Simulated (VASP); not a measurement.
# Ca3GeSb (Pm-3m) in VASP: single point with PBEsol

Aim: the single point of Ca3GeSb with PBEsol.

All numbers are computed with VASP 6.6.1; they aren't measurements. Logs are shortened: lines on timing, memory, paths and dates and some standing lists are left out, and cuts for length are marked.

## Step 1: The cell of the first run

Symmetry: Pm-3m, No. 221, cubic system. Conventional cell: a = 5.059 Å, b = 5.059 Å, c = 5.059 Å, α = 90.00°, β = 90.00°, γ = 90.00°. Ca (site symmetry 4/mmm) has 2 Sb at 2.53 Å within 3.3 Å. Within 4.7 Å of Ge (site symmetry m-3m) lie 12 Ca at 3.58 Å and 8 Sb at 4.38 Å. Sb (site symmetry m-3m) has 6 Ca at 2.53 Å within 3.3 Å.

## Step 2: Single point, PBEsol

INCAR reads:

```
SYSTEM = Ca3GeSb
PREC = Accurate ; ENCUT = 500
EDIFF = 1E-6 ; ISMEAR = 0
SIGMA = 0.1 ; LREAL = .False.
LASPH = .True. ; NELM = 120
ALGO = Normal ; ISIF = 2
LWAVE = .False. ; LCHARG = .False.
GGA = PS ; NBANDS = 32
GGA_COMPAT = .False.
```

KPOINTS reads:

```
regular mesh
0
Gamma
  4 4 4
  0 0 0
```

POSCAR reads:

```
Ca3GeSb
1.0
    5.0588265646      0.0000000000      0.0000000000
    0.0000000000      5.0588265646      0.0000000000
    0.0000000000      0.0000000000      5.0588265646
Ca Ge Sb
3 1 1
Direct
    0.0000000000      0.5000000000      0.5000000000
    0.5000000000      0.0000000000      0.5000000000
    0.5000000000      0.5000000000      0.0000000000
    0.0000000000      0.0000000000      0.0000000000
    0.5000000000      0.5000000000      0.5000000000
```

Potentials or basis: VASP PAW PBE potentials, release 64 (Ca_sv, Ge_d, Sb).

Run with:

```console
> cat potpaw_PBE.64/Ca_sv/POTCAR potpaw_PBE.64/Ge_d/POTCAR potpaw_PBE.64/Sb/POTCAR > POTCAR
> mpirun -np 1 vasp_std > vasp.out
```

OUTCAR:

```text
SYSTEM = Ca3GeSb
   PREC = Accurate
   ENCUT = 500
   EDIFF = 1E-6
   ISMEAR = 0
   LREAL = .False.
   LASPH = .True.
   NELM = 120
   ISIF = 2
   GGA = PS

 ion  position               nearest neighbor table
   1  0.000  0.500  0.500-   5 2.53   5 2.53
   2  0.500  0.000  0.500-   5 2.53   5 2.53
   3  0.500  0.500  0.000-   5 2.53   5 2.53
   4  0.000  0.000  0.000-
   5  0.500  0.500  0.500-   1 2.53   2 2.53   3 2.53   3 2.53   2 2.53   1 2.53

  LATTYP: Found a simple cubic cell.
 ALAT       =     5.0588265646

  Lattice vectors:

 A1 = (   5.0588265646,   0.0000000000,   0.0000000000)
 A2 = (   0.0000000000,   5.0588265646,   0.0000000000)
 A3 = (   0.0000000000,   0.0000000000,   5.0588265646)

Analysis of symmetry for initial positions (statically):
=====================================================================
 Subroutine PRICEL returns:
 Original cell was already a primitive cell.

 Routine SETGRP: Setting up the symmetry group for a
 simple cubic supercell.

 Subroutine GETGRP returns: Found 48 space group operations
 (whereof 48 operations were pure point group operations)
 out of a pool of 48 trial point group operations.

The static configuration has the point symmetry O_h .

Analysis of symmetry for dynamics (positions and initial velocities):
=====================================================================
 Subroutine PRICEL returns:
 Original cell was already a primitive cell.

 Routine SETGRP: Setting up the symmetry group for a
 simple cubic supercell.

 Subroutine GETGRP returns: Found 48 space group operations
 (whereof 48 operations were pure point group operations)
 out of a pool of 48 trial point group operations.

The dynamic configuration has the point symmetry O_h .

 Subroutine INISYM returns: Found 48 space group operations
 (whereof 48 operations are pure point group operations),
 and found     1 'primitive' translations

----------------------------------------------------------------------------------------

                                     Primitive cell

  volume of cell :     129.4641

  direct lattice vectors                    reciprocal lattice vectors
     5.058826565  0.000000000  0.000000000     0.197674300  0.000000000  0.000000000
     0.000000000  5.058826565  0.000000000     0.000000000  0.197674300  0.000000000
[... 76 lines left out ...]
   EDIFF  = 0.1E-05   stopping-criterion for ELM
   LREAL  =      F    real-space projection
   EDIFFG = 0.1E-04   stopping-criterion for IOM
   NSW    =      0    number of steps for IOM
   IBRION =     -1    ionic relax: 0-MD 1-quasi-New 2-CG
   NFREE  =      0    steps in history (QN), initial steepest desc. (CG)
   ISIF   =      2    stress and relaxation
   ISYM   =      2    0-nonsym 1-usesym 2-fastsym
   POTIM  = 0.5000    time-step for ionic-motion
   TEBEG  =    0.0;   TEEND  =   0.0 temperature during run
   PSTRESS=    0.0 pullay stress
   NELECT =      49.0000    total number of electrons
   NUPDOWN=      -1.0000    fix difference up-down
   EMIN   =  10.00;   EMAX   =-10.00  energy-range for DOS
   EFERMI =   0.00;   METHOD = LEGACY
   ISMEAR =     0;   SIGMA  =   0.10  broadening in eV -4-tet -1-fermi 0-gaus
   EFERMI_NEDOS =   21; number of points for ismear=-14 and -15
   IALGO  =     38    algorithm
   IMIX   =      4    mixing-type and parameters
     AMIX     =   0.40;   BMIX     =  1.00
     AMIX_MAG =   1.60;   BMIX_MAG =  1.00
  volume/ion in A,a.u.               =      25.89       174.73
  Fermi-wavevector in a.u.,A,eV,Ry     =   1.184196  2.237807 19.079737  1.402321
  Thomas-Fermi vector in A             =   2.320416
   LORBIT       =      0    0 simple, 1 ext, 2 COOP (PROOUT), +10 PAW based schemes
   GGA     = PS    functional components
   LHFCALC =     F    Hartree Fock is set to
   AEXX    =    0.0000 exact exchange contribution
   IVDW    =     0    specifies the selected vdW correction
   LEPSILON=     F    determine dielectric tensor
   LRPA    =     F    only Hartree local field effects (RPA)
 non-spin polarized calculation
 Gauss-broadening in eV      SIGMA  =   0.10
  energy-cutoff  :      500.00
  volume of cell :      129.46
 maximum number of plane-waves:      3328
 NGX is ok and might be reduce to    40
   NGX = 19   NGY = 19   NGZ = 19

 number of electron      48.9999982 magnetization

 Free energy of the ion-electron system (eV)
  ---------------------------------------------------
  ext. energy  EPLUGINS =         0.00000000
  ---------------------------------------------------
  free energy    TOTEN  =       -13.93568540 eV

  energy without entropy =      -13.91619438  energy(sigma->0) =      -13.92593989

 E-fermi :   4.1285     XC(G=0):  -9.5626

 val. band max:        4.1243877554   @ k =   0.2500   0.2500   0.0000
 cond. band min:       4.2112602189   @ k =   0.2500   0.2500   0.0000
 fundamental gap:      0.0868724635
 Fermi energy:         4.1285495896

 k-point     1 :       0.0000    0.0000    0.0000
  band No.  band energies     occupation
      1     -35.9719      2.00000
      2     -35.9010      2.00000
      3     -35.9010      2.00000
      4     -19.1996      2.00000
      5     -19.1996      2.00000
      6     -19.1996      2.00000
[... 339 lines left out ...]
     31       7.2865      0.00000
     32       7.5113      0.00000

------------------------ aborting loop because EDIFF is reached ----------------------------------------

  FORCE on cell =-STRESS in cart. coord.  units (eV):
  Direction    XX          YY          ZZ          XY          YZ          ZX
  --------------------------------------------------------------------------------------
  -------------------------------------------------------------------------------------
  Total       17.5361403     17.5361403     17.5361403     -0.0000000      0.0000000      0.0000000
  in kB      217.0177332    217.0177332    217.0177332     -0.0000000      0.0000000      0.0000000
  external PRESSURE =     217.0177332 kB  Pullay stress =       0.0000000 kB

 VOLUME and BASIS-vectors are now :
 -----------------------------------------------------------------------------
  energy-cutoff  :      500.00
  volume of cell :      129.46
      direct lattice vectors                 reciprocal lattice vectors
     5.058826565  0.000000000  0.000000000     0.197674300  0.000000000  0.000000000
     0.000000000  5.058826565  0.000000000     0.000000000  0.197674300  0.000000000
     0.000000000  0.000000000  5.058826565     0.000000000  0.000000000  0.197674300

 POSITION                                       TOTAL-FORCE (eV/Angst)
 -----------------------------------------------------------------------------------
      0.00000      2.52941      2.52941         0.000000      0.000000      0.000000
      2.52941      0.00000      2.52941         0.000000      0.000000      0.000000
      2.52941      2.52941      0.00000         0.000000      0.000000      0.000000
      0.00000      0.00000      0.00000         0.000000      0.000000      0.000000
      2.52941      2.52941      2.52941         0.000000      0.000000      0.000000
 -----------------------------------------------------------------------------------
    total drift:                               -0.000000     -0.000000     -0.000000

  FREE ENERGIE OF THE ION-ELECTRON SYSTEM (eV)
  ---------------------------------------------------
  free  energy   TOTEN  =       -13.9356854011 eV

  energy  without entropy=      -13.9161943791  energy(sigma->0) =      -13.92593989
```

stdout:

```text
POSCAR found type information on POSCAR CaGeSb
 POSCAR found :  3 types and       5 ions
 scaLAPACK will be used
 -----------------------------------------------------------------------------
|                                                                             |
|                                                                             |
|     You enforced a specific xc type in the INCAR file but a different       |
|     I HOPE YOU KNOW WHAT YOU ARE DOING!                                     |
|                                                                             |
 -----------------------------------------------------------------------------

 LDA part: xc-table for (Slater+PW92), standard interpolation
 POSCAR, INCAR and KPOINTS ok, starting setup
 FFT: planning ... GRIDC
 FFT: planning ... GRID_SOFT
 FFT: planning ... GRID
 WAVECAR not read
 entering main loop
```

Run time: 36 s. Hardware: 1 thread of Intel Xeon (Emerald Rapids), shared host; peak memory 0.25 GiB.

Results:

```
Free energy            : -13.9357 eV
Pressure               : 21.7 GPa
Band gap on the k mesh : zero (an odd number of electrons rules out a gap without spin polarisation)
```

Caveat: the cell stands under pressure; the PAW data sets were made with another functional, which shifts forces and pressure a little; spin-orbit coupling is left out, which moves the levels of the heavy elements.

The gap in the log of VASP goes by the Fermi energy; the results here count the filled bands.